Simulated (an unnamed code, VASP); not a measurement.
# BAs: VASP beside the unnamed code, part 2 of 2

Aim: how closely do two programs agree when they are given the same cell, functional and k mesh? The cell is taken from a series of runs on this material, whose earlier steps may have relaxed, scaled, displaced or heated it; both programs get it as it stands.

VASP 6.6.1 and the unnamed code.

So far: Set-up; VASP: zone-centre phonons, LDA.

## 3. The unnamed code: zone-centre phonons, LDA

Level of this step: the unnamed code beside VASP: Kohn-Sham DFT, plane waves, LDA (unnamed code).

Unnamed-code runs on norm-conserving files, of PseudoDojo where its log says so.

The same cell, functional (in two slightly different forms) and mesh now go to the unnamed code, which takes its cutoff from its data sets.

input.yaml

```yaml
crystal:
  lattice:
    - [0.0, 2.3596972616, 2.3596972616]
    - [2.3596972616, 0.0, 2.3596972616]
    - [2.3596972616, 2.3596972616, 0.0]
  atoms:
    - { symbol: B, position: [0.0, 0.0, 0.0] }
    - { symbol: As, position: [0.25, 0.25, 0.25] }
kpoints:
  mp_grid: { grid: [8, 8, 8] }
hamiltonian:
  xc: lda
  pseudopotentials: { kind: nc, accuracy: standard }
scf:
  occupations: { method: fixed }
output:
  eigenvalues: true
phonons:
  method: dfpt
  dielectric: true
  rigid_motions: translations
  raman: true
```

Started as:

```
$ dft run input.yaml --threads 4 --pin off --max-ram 8192MiB --backend cpu --events-out ev --progress --plain --runs-dir out
```

What it wrote:

```text
Engine: dft, aarch64-unknown-linux-gnu
Pseudopotentials: kind: nc
Pseudopotential: B, nc, valence charge 3, recommended cutoff 1034.032677 eV (normal), B.nc.paw (PseudoDojo's, or run here from an input of PseudoDojo's; its table is named by hamiltonian.pseudopotentials.accuracy)
Pseudopotential: As, nc, valence charge 15, recommended cutoff 1088.45545 eV (normal), As.nc.paw (PseudoDojo's, or run here from an input of PseudoDojo's; its table is named by hamiltonian.pseudopotentials.accuracy)
Functional definition: SPW92
  exchange = slater_x
  correlation = pw_c
Crystal: 2 atoms, lattice volume = 26.278 Å³
Basis set: ecut = 1088.45545 eV, 2109 PW (Γ), exchange–correlation on 72×72×72 points (8 copies of the dense FFT grid, shifted against one another)
Bands: 13, of which v1, the nominal top of the filled ones, is band 9 counted from 1 (8 counted from 0)
Symmetry: 24 space group operations
k-points: 95 of 512 (irreducible under 4 space group operations, time reversal used)
Non-local potential: B, projectors of the file, l = 0: 2, l = 1: 2
Non-local potential: As, projectors of the file, l = 0: 2, l = 1: 2, l = 2: 2
Initial density: superposition of atomic densities (chi_scale 0.1, normalization cell, long waves kept (reshape's long-wave potential 0.00 eV rms))
Initial wavefunctions: pseudopotential atomic-orbital guess
Functional: x = slater, c = lda
SCF iter   1: F=—  HF=-2965.094442 eV  |F-HF|=—  |Δ(HF+E_count)|=         —  Δρ=8.45e-2  dr2=2.44e0  ethr=3.10e-3  ⟨swp⟩=4.3  Hψ=6384  notcnv=0  defer=164
preconditioner: auto → none  [insulator: Δε(μ)=1.836 eV  Ē_g=12.722 eV  n_scr=8 (ndim 8)  ℏωp=20.5 eV  f_vac=0.000  ε∞_Penn≈3.6]
SCF iter   2: F=—  HF=-2964.327823 eV  |F-HF|=—  |Δ(HF+E_count)|=   7.67e-1  Δρ=2.66e-2  dr2=1.61e-1  ethr=3.10e-3  ⟨swp⟩=3.0  Hψ=2771  notcnv=0  defer=159
SCF iter   3: F=—  HF=-2964.284251 eV  |F-HF|=—  |Δ(HF+E_count)|=   4.36e-2  Δρ=1.12e-2  dr2=2.03e-2  ethr=8.94e-4  ⟨swp⟩=2.6  Hψ=1761  notcnv=0  defer=183
SCF iter   4: F=—  HF=-2964.279673 eV  |F-HF|=—  |Δ(HF+E_count)|=   4.58e-3  Δρ=3.26e-3  dr2=1.77e-3  ethr=1.13e-4  ⟨swp⟩=2.0  Hψ=1470  notcnv=0  defer=179
SCF iter   5: F=—  HF=-2964.279314 eV  |F-HF|=—  |Δ(HF+E_count)|=   3.60e-4  Δρ=3.89e-4  dr2=2.16e-5  ethr=9.84e-6  ⟨swp⟩=2.9  Hψ=1839  notcnv=0  defer=179
SCF iter   6: F=—  HF=-2964.279305 eV  |F-HF|=—  |Δ(HF+E_count)|=   8.34e-6  Δρ=5.52e-5  dr2=4.34e-7  ethr=1.20e-7  ⟨swp⟩=2.0  Hψ=1988  notcnv=0  defer=137
SCF iter   7: F=—  HF=-2964.279307 eV  |F-HF|=—  |Δ(HF+E_count)|=   1.64e-6  Δρ=9.56e-6  dr2=1.26e-8  ethr=2.41e-9  ⟨swp⟩=2.4  Hψ=1833  notcnv=0  defer=77
SCF iter   8: F=-2964.279307 eV  HF=-2964.279307 eV  |F-HF|=5.46e-11  |Δ(HF+E_count)|=   4.69e-9  Δρ=1.26e-6  dr2=9.96e-11  ethr=1.00e-12  ⟨swp⟩=8.5  Hψ=8572  notcnv=0
SCF 1 converged in 8 iterations: F = -2964.279307 eV  dr2 = 9.96e-11
NSCF: frozen V_eff on 11 k-points
DFPT response loops at Γ: preconditioner auto → none (the input reference at scf.mixing.eps_inf says where Resta's filter doesn't serve); β = 0.50; Broyden in place of MSR1
── the response to a field inside a basis, on 10×10×10 k-points: an SCF that follows is theirs, and a resumed run solves both again ──
Bands: 10, of which v1, the nominal top of the filled ones, is band 9 counted from 1 (8 counted from 0)
k-points: 110
Initial density: handed on by an earlier stage of this run
Initial wavefunctions: pseudopotential atomic-orbital guess (no wavefunctions were taken with the density)
Eigensolver: Dense (110 Hₖ)
SCF iter   1: F=—  HF=-2964.278459 eV  |F-HF|=—  |Δ(HF+E_count)|=         —  Δρ=1.88e-4  dr2=2.55e-6  ethr=1.00e-1
preconditioner: auto → none  [insulator: Δε(μ)=1.297 eV  Ē_g=9.851 eV  n_scr=8 (ndim 8)  ℏωp=20.5 eV  f_vac=0.000  ε∞_Penn≈5.3]
SCF iter   2: F=—  HF=-2964.278459 eV  |F-HF|=—  |Δ(HF+E_count)|=   3.08e-7  Δρ=8.94e-5  dr2=3.68e-7  ethr=1.42e-8
SCF iter   3: F=—  HF=-2964.278459 eV  |F-HF|=—  |Δ(HF+E_count)|=   6.34e-8  Δρ=2.44e-5  dr2=4.02e-8  ethr=2.04e-9
SCF iter   4: F=—  HF=-2964.278459 eV  |F-HF|=—  |Δ(HF+E_count)|=  8.11e-10  Δρ=6.57e-6  dr2=1.32e-9  ethr=2.24e-10
SCF iter   5: F=-2964.278459 eV  HF=-2964.278459 eV  |F-HF|=4.55e-13  |Δ(HF+E_count)|=  7.96e-10  Δρ=1.84e-7  dr2=3.64e-12  ethr=7.32e-12
SCF 1 converged in 5 iterations: F = -2964.278459 eV  dr2 = 3.64e-12
DFPT response loops at Γ: mixed as the last ones told, above
DFPT response loops at Γ: mixed as the last ones told, above
WARN: field response: ε∞ stands inside a basis, on 10×10×10 points; the force constants stand on the 8×8×8 k-mesh, whose period is 11.40 times the interband length at k = (0.0000, 0.0000, 0.0000), direct gap 3.312 eV, under 14: take them and everything formed from them as unconverged, and compare with a denser kpoints.mp_grid
SCF converged after 8 iterations
Free energy (F): -2964.279307 eV
Harris-Foulkes:  -2964.279307 eV  (|F-HF|=5.46e-11)
Internal energy: -2964.279307 eV  (E = F + TS)
E sigma→0 (E₀):  -2964.279307 eV
Fermi energy:    11.656149 eV
--- Per-component energies (eV) ---
  E_band       = -203.950733
  E_kinetic    = 2128.318076
  E_local      = -2109.387975  (includes V_loc(G=0)·N_el)
  E_nonlocal   = -1384.079017
  E_hartree    = 818.416329
  E_xc         = -670.706712
  E_vxc        = -475.634126  (∫ρ·V_xc dr)
  E_ewald      = -1746.840007
  E_smearing   = -0.000000  (= −TS)
  E_closure    = -0.000000  (closes the sum)
  Σ components = -2964.279307   (vs F -2964.279307, Δ=0.00e0)
--- Band table (eV; the first three rows and the last of 95) ---
  k-point 0: bands = [... 5 lower, -4.0706, 11.6561, 11.6561, 11.6561, 14.9686, 14.9686, 14.9686, 16.7755]
  k-point 1: bands = [... 5 lower, -3.8071, 9.6644, 11.2016, 11.2016, 15.1604, 15.5652, 15.5652, 17.9508]
  k-point 2: bands = [... 5 lower, -3.0386, 6.6193, 10.4694, 10.4694, 14.8921, 16.3773, 16.3773, 19.7384]
  k-point 94: bands = [... 5 lower, 0.4094, 3.5650, 5.9389, 6.2415, 16.8840, 17.7263, 18.4625, 18.9494]
--- Phonons (Γ-DFPT): 2 representative perturbations + reference, on 95 of 512 k-points (Σ response iterations 7) ---
  k mesh reduced under 4 symmetry operations, with k and −k counted as one. Each operation leaves every solved perturbation unchanged. A smaller set is not considered because the run solves the response to a homogeneous field
  ASR residual: 1.180e-3 → 0.000e0 eV/Å²; symmetrization residual: 1.867e-5 eV/Å²
  ASR residual per site (eV/Å²): 3.03e-4 1.18e-3
  Γ frequencies (cm⁻¹): 0.00 0.00 0.00 706.48 706.48 706.48
  ε∞ (high-frequency dielectric tensor):
        9.573177     0.000000    -0.000000
        0.000000     9.573177     0.000000
       -0.000000     0.000000     9.573177
  ε⁰ (static dielectric tensor: ions relaxed, cell fixed):
        9.698108     0.000000    -0.000000
        0.000000     9.698108     0.000000
       -0.000000     0.000000     9.698108
  ε⁰ − ε∞ (ionic part):
        0.124931     0.000000    -0.000000
        0.000000     0.124931    -0.000000
       -0.000000    -0.000000     0.124931
  softest optical mode at Γ: 706.48 cm⁻¹; the repairs (sum rule, projections) moved no ω² at Γ by more than (3.23 cm⁻¹)²
  Born effective charges Z* (e; rows j = field, columns β = displacement):
    site 0:
        -0.56088   -0.00000    0.00000
        -0.00000   -0.56088   -0.00000
        -0.00000    0.00000   -0.56088
    site 1:
         0.56088    0.00000   -0.00000
         0.00000    0.56088    0.00000
         0.00000   -0.00000    0.56088
  Z* charge neutrality: 2.365e-4 e pre-enforcement
  solved inside a basis spanned on kpoints, on 10×10×10 k-points transformed towards the longest dipole: ε∞ is read to err by 3.2e-2, Z* by 1.6e-2 e (field_mesh: kpoints solves on kpoints); Z* is corrected for what the basis lacks
  Raman tensors (in the event stream and the table raman_tensors.tsv): an entry may err by 1.9e-3 Å², one of the second-order susceptibility by 9.7e-3 pm/V (basis, points and sum rule); their sum over the sites missed zero by 5.879e-5 Å² ahead of its enforcement
  optical modes at Γ without the LO–TO term, one row a degenerate level:
      ω (cm⁻¹)  modes    IR ((D/Å)²/amu)  static Raman (Å⁴/amu)  depolarisation
        706.48      3             2.3048              1269.3365           0.750
  optical modes at Γ + LO–TO along q̂ = [1.0000, 0.0000, 0.0000]:
      ω (cm⁻¹)  modes    IR ((D/Å)²/amu)  static Raman (Å⁴/amu)  depolarisation
        706.48      2             1.5365               846.2244           0.750
        711.08      1             0.7683               455.7835           0.750
  optical modes at Γ + LO–TO along q̂ = [0.0000, 1.0000, 0.0000]:
      ω (cm⁻¹)  modes    IR ((D/Å)²/amu)  static Raman (Å⁴/amu)  depolarisation
        706.48      2             1.5365               846.2244           0.750
        711.08      1             0.7683               455.7835           0.750
  optical modes at Γ + LO–TO along q̂ = [0.0000, 0.0000, 1.0000]:
      ω (cm⁻¹)  modes    IR ((D/Å)²/amu)  static Raman (Å⁴/amu)  depolarisation
        706.48      2             1.5365               846.2244           0.750
        711.08      1             0.7683               455.7835           0.750
```

Elapsed: 59 s, on 4 threads of Arm Neoverse V2, shared host; peak memory 0.91 GiB.

## 4. Side by side

Known differences besides the potentials themselves: fixed occupations in the unnamed code, narrow Gaussian smearing in VASP; VASP's response is taken on the typed mesh, the unnamed code refines its own for the field response alone; the data sets hold 18 valence electrons in the unnamed code (on norm-conserving files, of PseudoDojo where its log says so) and 8 in VASP; the cutoff is 1088.46 eV in the unnamed code and 500 eV in VASP; VASP's log shows a relativistic correction to its local exchange, the unnamed code's none. Total energies have different zeros and are not compared.

Compared:

| quantity | unnamed code | VASP | difference |
| --- | --- | --- | --- |
| ε∞ xx | 9.57 | 9.98 | -4.08 % |
| ε∞ yy | 9.57 | 9.98 | -4.08 % |
| ε∞ zz | 9.57 | 9.98 | -4.08 % |
| Born charge of B1 (mean of the diagonal) (e) | -0.56 | -0.60 | +0.04 |
| Born charge of As2 (mean of the diagonal) (e) | 0.56 | 0.60 | -0.04 |
| optical mode 1 to 3 (cm⁻¹) | 706.5 | 710.8 | -0.60 % |

Modes are paired by rising frequency, not by their patterns, so a pair may set unlike modes beside each other; they are those without the splitting of longitudinal modes.

## 5. What came out

```
r.m.s. difference of the optical zone-centre modes, each program's sorted by frequency (zone-centre phonons, LDA) : 4.3 cm⁻¹
difference in ε∞ xx (zone-centre phonons, LDA)                                                                    : -4.1 %
```

The r.m.s. difference of the optical zone-centre modes, each program's sorted by frequency is 4.3 cm⁻¹ (zone-centre phonons, LDA). The data sets hold unlike numbers of valence electrons (18 in the unnamed code and 8 in VASP), so part of the differences may come from the potentials. Among the rows given in per cent, the largest difference of the zone-centre phonons, LDA pair is in ε∞ xx, -4.1 %. How closely two codes agree says nothing of how well the functional describes the real material.

[Lines on the potential files, build, host, timing and source positions are cut from VASP's logs without a mark.]

[Logs are printed without paths, hosts, clocks, repeated set-up lines and the standing remarks that a program may print on its own settings, such as how far it seeks lower states.]

[Hosts, paths, dates, database ids (printed as entryN), source tags and the programs' standing remarks are cut or masked in the printed files.]

[VASP runs that did not converge can be left out without a line of their own.]
